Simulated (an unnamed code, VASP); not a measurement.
# V: VASP beside the unnamed code, part 2 of 2

Wanted: the spread between two codes on one cell, functional and k mesh. Of the first pair: The cell is taken from a series of runs on this material, whose earlier steps may have relaxed, scaled, displaced or heated it; both programs get it as it stands.

VASP 6.6.1 and the unnamed code.

So far: The starting structure; VASP: relaxation of cell and atoms, BLYP; the unnamed code: relaxation of cell and atoms, BLYP; Side by side.

### Step 5. The unnamed code: relaxation of cell and atoms, PBEsol with D3(BJ)

Level of this step: the unnamed code beside VASP: Kohn-Sham DFT, plane waves, PBEsol with D3(BJ) (unnamed code).

The relaxed volume is the usual yardstick between codes: in a stiff, nearly cubic crystal its relative difference is about their pressure difference at one cell divided by the bulk modulus.

The two relaxations start from unlike cells of this crystal, so only their ends are compared.

File input.yaml:

```yaml
crystal:
  lattice:
    - [-1.51435, 1.51435, 1.51435]
    - [1.51435, -1.51435, 1.51435]
    - [1.51435, 1.51435, -1.51435]
  atoms:
    - { symbol: V, position: [0.0, 0.0, 0.0] }
kpoints:
  mp_grid: { grid: [18, 18, 18] }
hamiltonian:
  xc: pbesol
  dispersion: d3bj
scf:
  occupations: { method: gaussian, width: 0.1 }
output:
  forces: true
  stress: true
  eigenvalues: true
basis:
  ecutwfc: 420.0
relax:
  adjacent_minimum: "off"
  f_tol: 0.01
  max_steps: 50
  cell: { stress_tol: 0.05 }
```

Started as:

```
$ dft run input.yaml --threads 4 --pin off --max-ram 16384MiB --backend cpu --events-out ev --progress --plain --runs-dir out
```

Numbers of over 12 decimals in the logs are rounded to 6 here.

The program printed:

```text
[...]
Crystal: 1 atoms, lattice volume = 13.891 Å³
Basis set: ecut = 420 eV, 249 PW (Γ), exchange–correlation on 36×36×36 points (8 copies of the dense FFT grid, shifted against one another)
Bands: 11, of which v1, the nominal top of the filled ones, is band 7 counted from 1 (6 counted from 0)
Symmetry: 48 space group operations
[...]
k-points: 195 of 5832
[...]
k-point 194: bands = [... 3 lower, -19.3491, 14.6331, 14.6331, 22.2334, 22.2334, 22.2334, 29.0571, 29.0571]
--- Relaxed structure (4 steps of the walk, 4 accepted, 1 SCFs on fresh bases) ---
[...]
cell:  # Å, volume = 12.3906 Å³
    - [-1.457730, 1.457730, 1.457730]
    - [1.457730, -1.457730, 1.457730]
    - [1.457730, 1.457730, -1.457730]
  atoms:
    - { symbol: V, position: [0.0, 0.0, 0.0] }
[key lines of the parts left out:]
SCF converged after 5 iterations
Free energy (F): -2885.998254 eV
Fermi energy:    18.056313 eV
P = ⅓ Tr σ = 0.0060 GPa (0.060 kbar)
```

Elapsed: 4.5 s, on 4 threads of Arm Neoverse N1, shared host; peak memory 0.31 GiB.

### Step 6. VASP: relaxation of cell and atoms, PBEsol with D3(BJ)

Its own start cell and the same functional, mesh and smearing now go to VASP, with its own data sets.

File INCAR:

```
SYSTEM = V
PREC = Accurate
ENCUT = 500
EDIFF = 1E-07
NELM = 120
ISMEAR = 0
SIGMA = 0.1
LREAL = .FALSE.
ALGO = Normal
GGA = PS
IVDW = 12
NBANDS = 12
LASPH = .TRUE.
LORBIT = 11
LWAVE = .FALSE.
LCHARG = .FALSE.
ISIF = 3
IBRION = 2
NSW = 80
EDIFFG = -0.005
GGA_COMPAT = .FALSE.
NELMIN = 4
KPAR = 4
```

File POSCAR:

```
V
1.0
   -1.4585726182      1.4585726182      1.4585726182
    1.4585726182     -1.4585726182      1.4585726182
    1.4585726182      1.4585726182     -1.4585726182
V
1
Direct
    0.0000000000      0.0000000000      0.0000000000
```

File KPOINTS:

```
Automatic mesh
0
Gamma
18 18 18
0 0 0
```

Potentials, in the order of the species: V_sv (PBE family, release 64).

Started as:

```
$ mpirun -np 4 vasp_std
```

The program printed:

```text
[banner, memory and clock lines left out]
running    4 mpi-ranks, on    1 nodes
[...]
[... a notice as in an earlier step ...]

 LDA part: xc-table for (Slater+PW92), standard interpolation
 POSCAR, INCAR and KPOINTS ok, starting setup
[...]
entering main loop
       N       E                     dE             d eps       ncg     rms          rms(c)
DAV:   1     0.868566958786E+02    0.86857E+02   -0.69079E+03  4712   0.117E+03
DAV:   2    -0.982887851250E+01   -0.96686E+02   -0.93993E+02  4772   0.326E+02
DAV:   3    -0.110306479583E+02   -0.12018E+01   -0.11994E+01  5204   0.424E+01
DAV:   4    -0.110364870209E+02   -0.58391E-02   -0.58389E-02  5032   0.313E+00
[...]
DAV:   9    -0.962389080279E+01   -0.34744E-04   -0.72867E-05  4924   0.122E-01    0.478E-02
DAV:  10    -0.962389807368E+01   -0.72709E-05   -0.34644E-06  4972   0.189E-02    0.124E-03
DAV:  11    -0.962389817096E+01   -0.97281E-07   -0.11074E-07  3796   0.539E-03
   1 F= -.10341395E+02 E0= -.10337252E+02  d E =-.103414E+02
[...]
DAV:   5    -0.962221915462E+01    0.11617E-06   -0.12638E-07  3900   0.548E-03    0.986E-04
DAV:   6    -0.962221902966E+01    0.12496E-06   -0.17769E-08  2364   0.226E-03    0.102E-04
DAV:   7    -0.962221904073E+01   -0.11076E-07   -0.12573E-09  2356   0.569E-04
   2 F= -.10341383E+02 E0= -.10337253E+02  d E =0.117720E-04
 trial-energy change:    0.000012  1 .order    0.000010   -0.000037    0.000057
 step:   0.3684(harm=  0.3916)  dis= 0.00000  next Energy=   -10.341401 (dE=-0.672E-05)
[...]
N       E                     dE             d eps       ncg     rms          rms(c)
DAV:   1    -0.962375257281E+01   -0.15335E-02   -0.75604E-03  4684   0.150E+00    0.255E-01
DAV:   2    -0.962329847970E+01    0.45409E-03   -0.10810E-03  4708   0.552E-01    0.463E-02
DAV:   3    -0.962329283594E+01    0.56438E-05   -0.57599E-06  4876   0.283E-02    0.289E-02
DAV:   4    -0.962329032491E+01    0.25110E-05   -0.40066E-06  4868   0.237E-02    0.204E-03
DAV:   5    -0.962329044826E+01   -0.12335E-06   -0.53919E-08  3024   0.370E-03    0.570E-04
DAV:   6    -0.962329051186E+01   -0.63609E-07   -0.99557E-09  2340   0.171E-03
   3 F= -.10341401E+02 E0= -.10337263E+02  d E =-.607292E-05
[...]
reached required accuracy - stopping structural energy minimisation
```

OUTCAR, selected parts (step 6):

```text
 Edisp (eV)   -0.71916

 Edisp (eV)   -0.71811

  Total       0.00022     0.00022     0.00022     0.00000     0.00000     0.00000
  in kB       0.02798     0.02798     0.02798     0.00000     0.00000     0.00000
  external pressure =        0.03 kB  Pullay stress =        0.00 kB

 POSITION                                       TOTAL-FORCE (eV/Angst)
 -----------------------------------------------------------------------------------
      0.00000      0.00000      0.00000        -0.000000      0.000000      0.000000
 -----------------------------------------------------------------------------------
    total drift:                                0.000000     -0.000000      0.000000

  FREE ENERGIE OF THE ION-ELECTRON SYSTEM (eV)
  ---------------------------------------------------
  free  energy   TOTEN  =       -10.3414006658 eV

  energy  without entropy=      -10.3331252140  energy(sigma->0) =      -10.33726294

[... 2 parts as in an earlier step ...]

[... 2 further parts left out ...]
[key lines of the parts left out:]
E-fermi :  10.6273
```

Dispersion corrections of this kind ignore metallic screening and tend to overbind metals.

### Step 7. Side by side

Both answers:

| quantity | unnamed code | VASP | difference |
| --- | --- | --- | --- |
| volume (Å³) | 12.39 | 12.40 | -0.09 % |
| edge a after relaxation, in the typed setting (Å) | 2.525 | 2.526 | -0.03 % |

### Step 8. Summary of results

```json
{
  "difference in volume (relaxation of cell and atoms, BLYP)": "-0.14 %",
  "difference in volume (relaxation of cell and atoms, PBEsol with D3(BJ))": "-0.088 %"
}
```

In words: The difference in volume is -0.14 % (relaxation of cell and atoms, BLYP), within the 1.2 % picked in this series as the mark of a large difference, as far as the stopping tolerances let one tell. How closely two codes agree says nothing of how well the functional describes the real material.

[Lines on the potential files, build, host, timing and source positions are cut from VASP's logs without a mark.]

[Logs are printed without paths, hosts, clocks, repeated set-up lines and the standing remarks that a program may print on its own settings, such as how far it seeks lower states.]

[Hosts, paths, dates, database ids (printed as entryN), source tags and the programs' standing remarks are cut or masked in the printed files.]

[VASP runs that did not converge can be left out without a line of their own.]
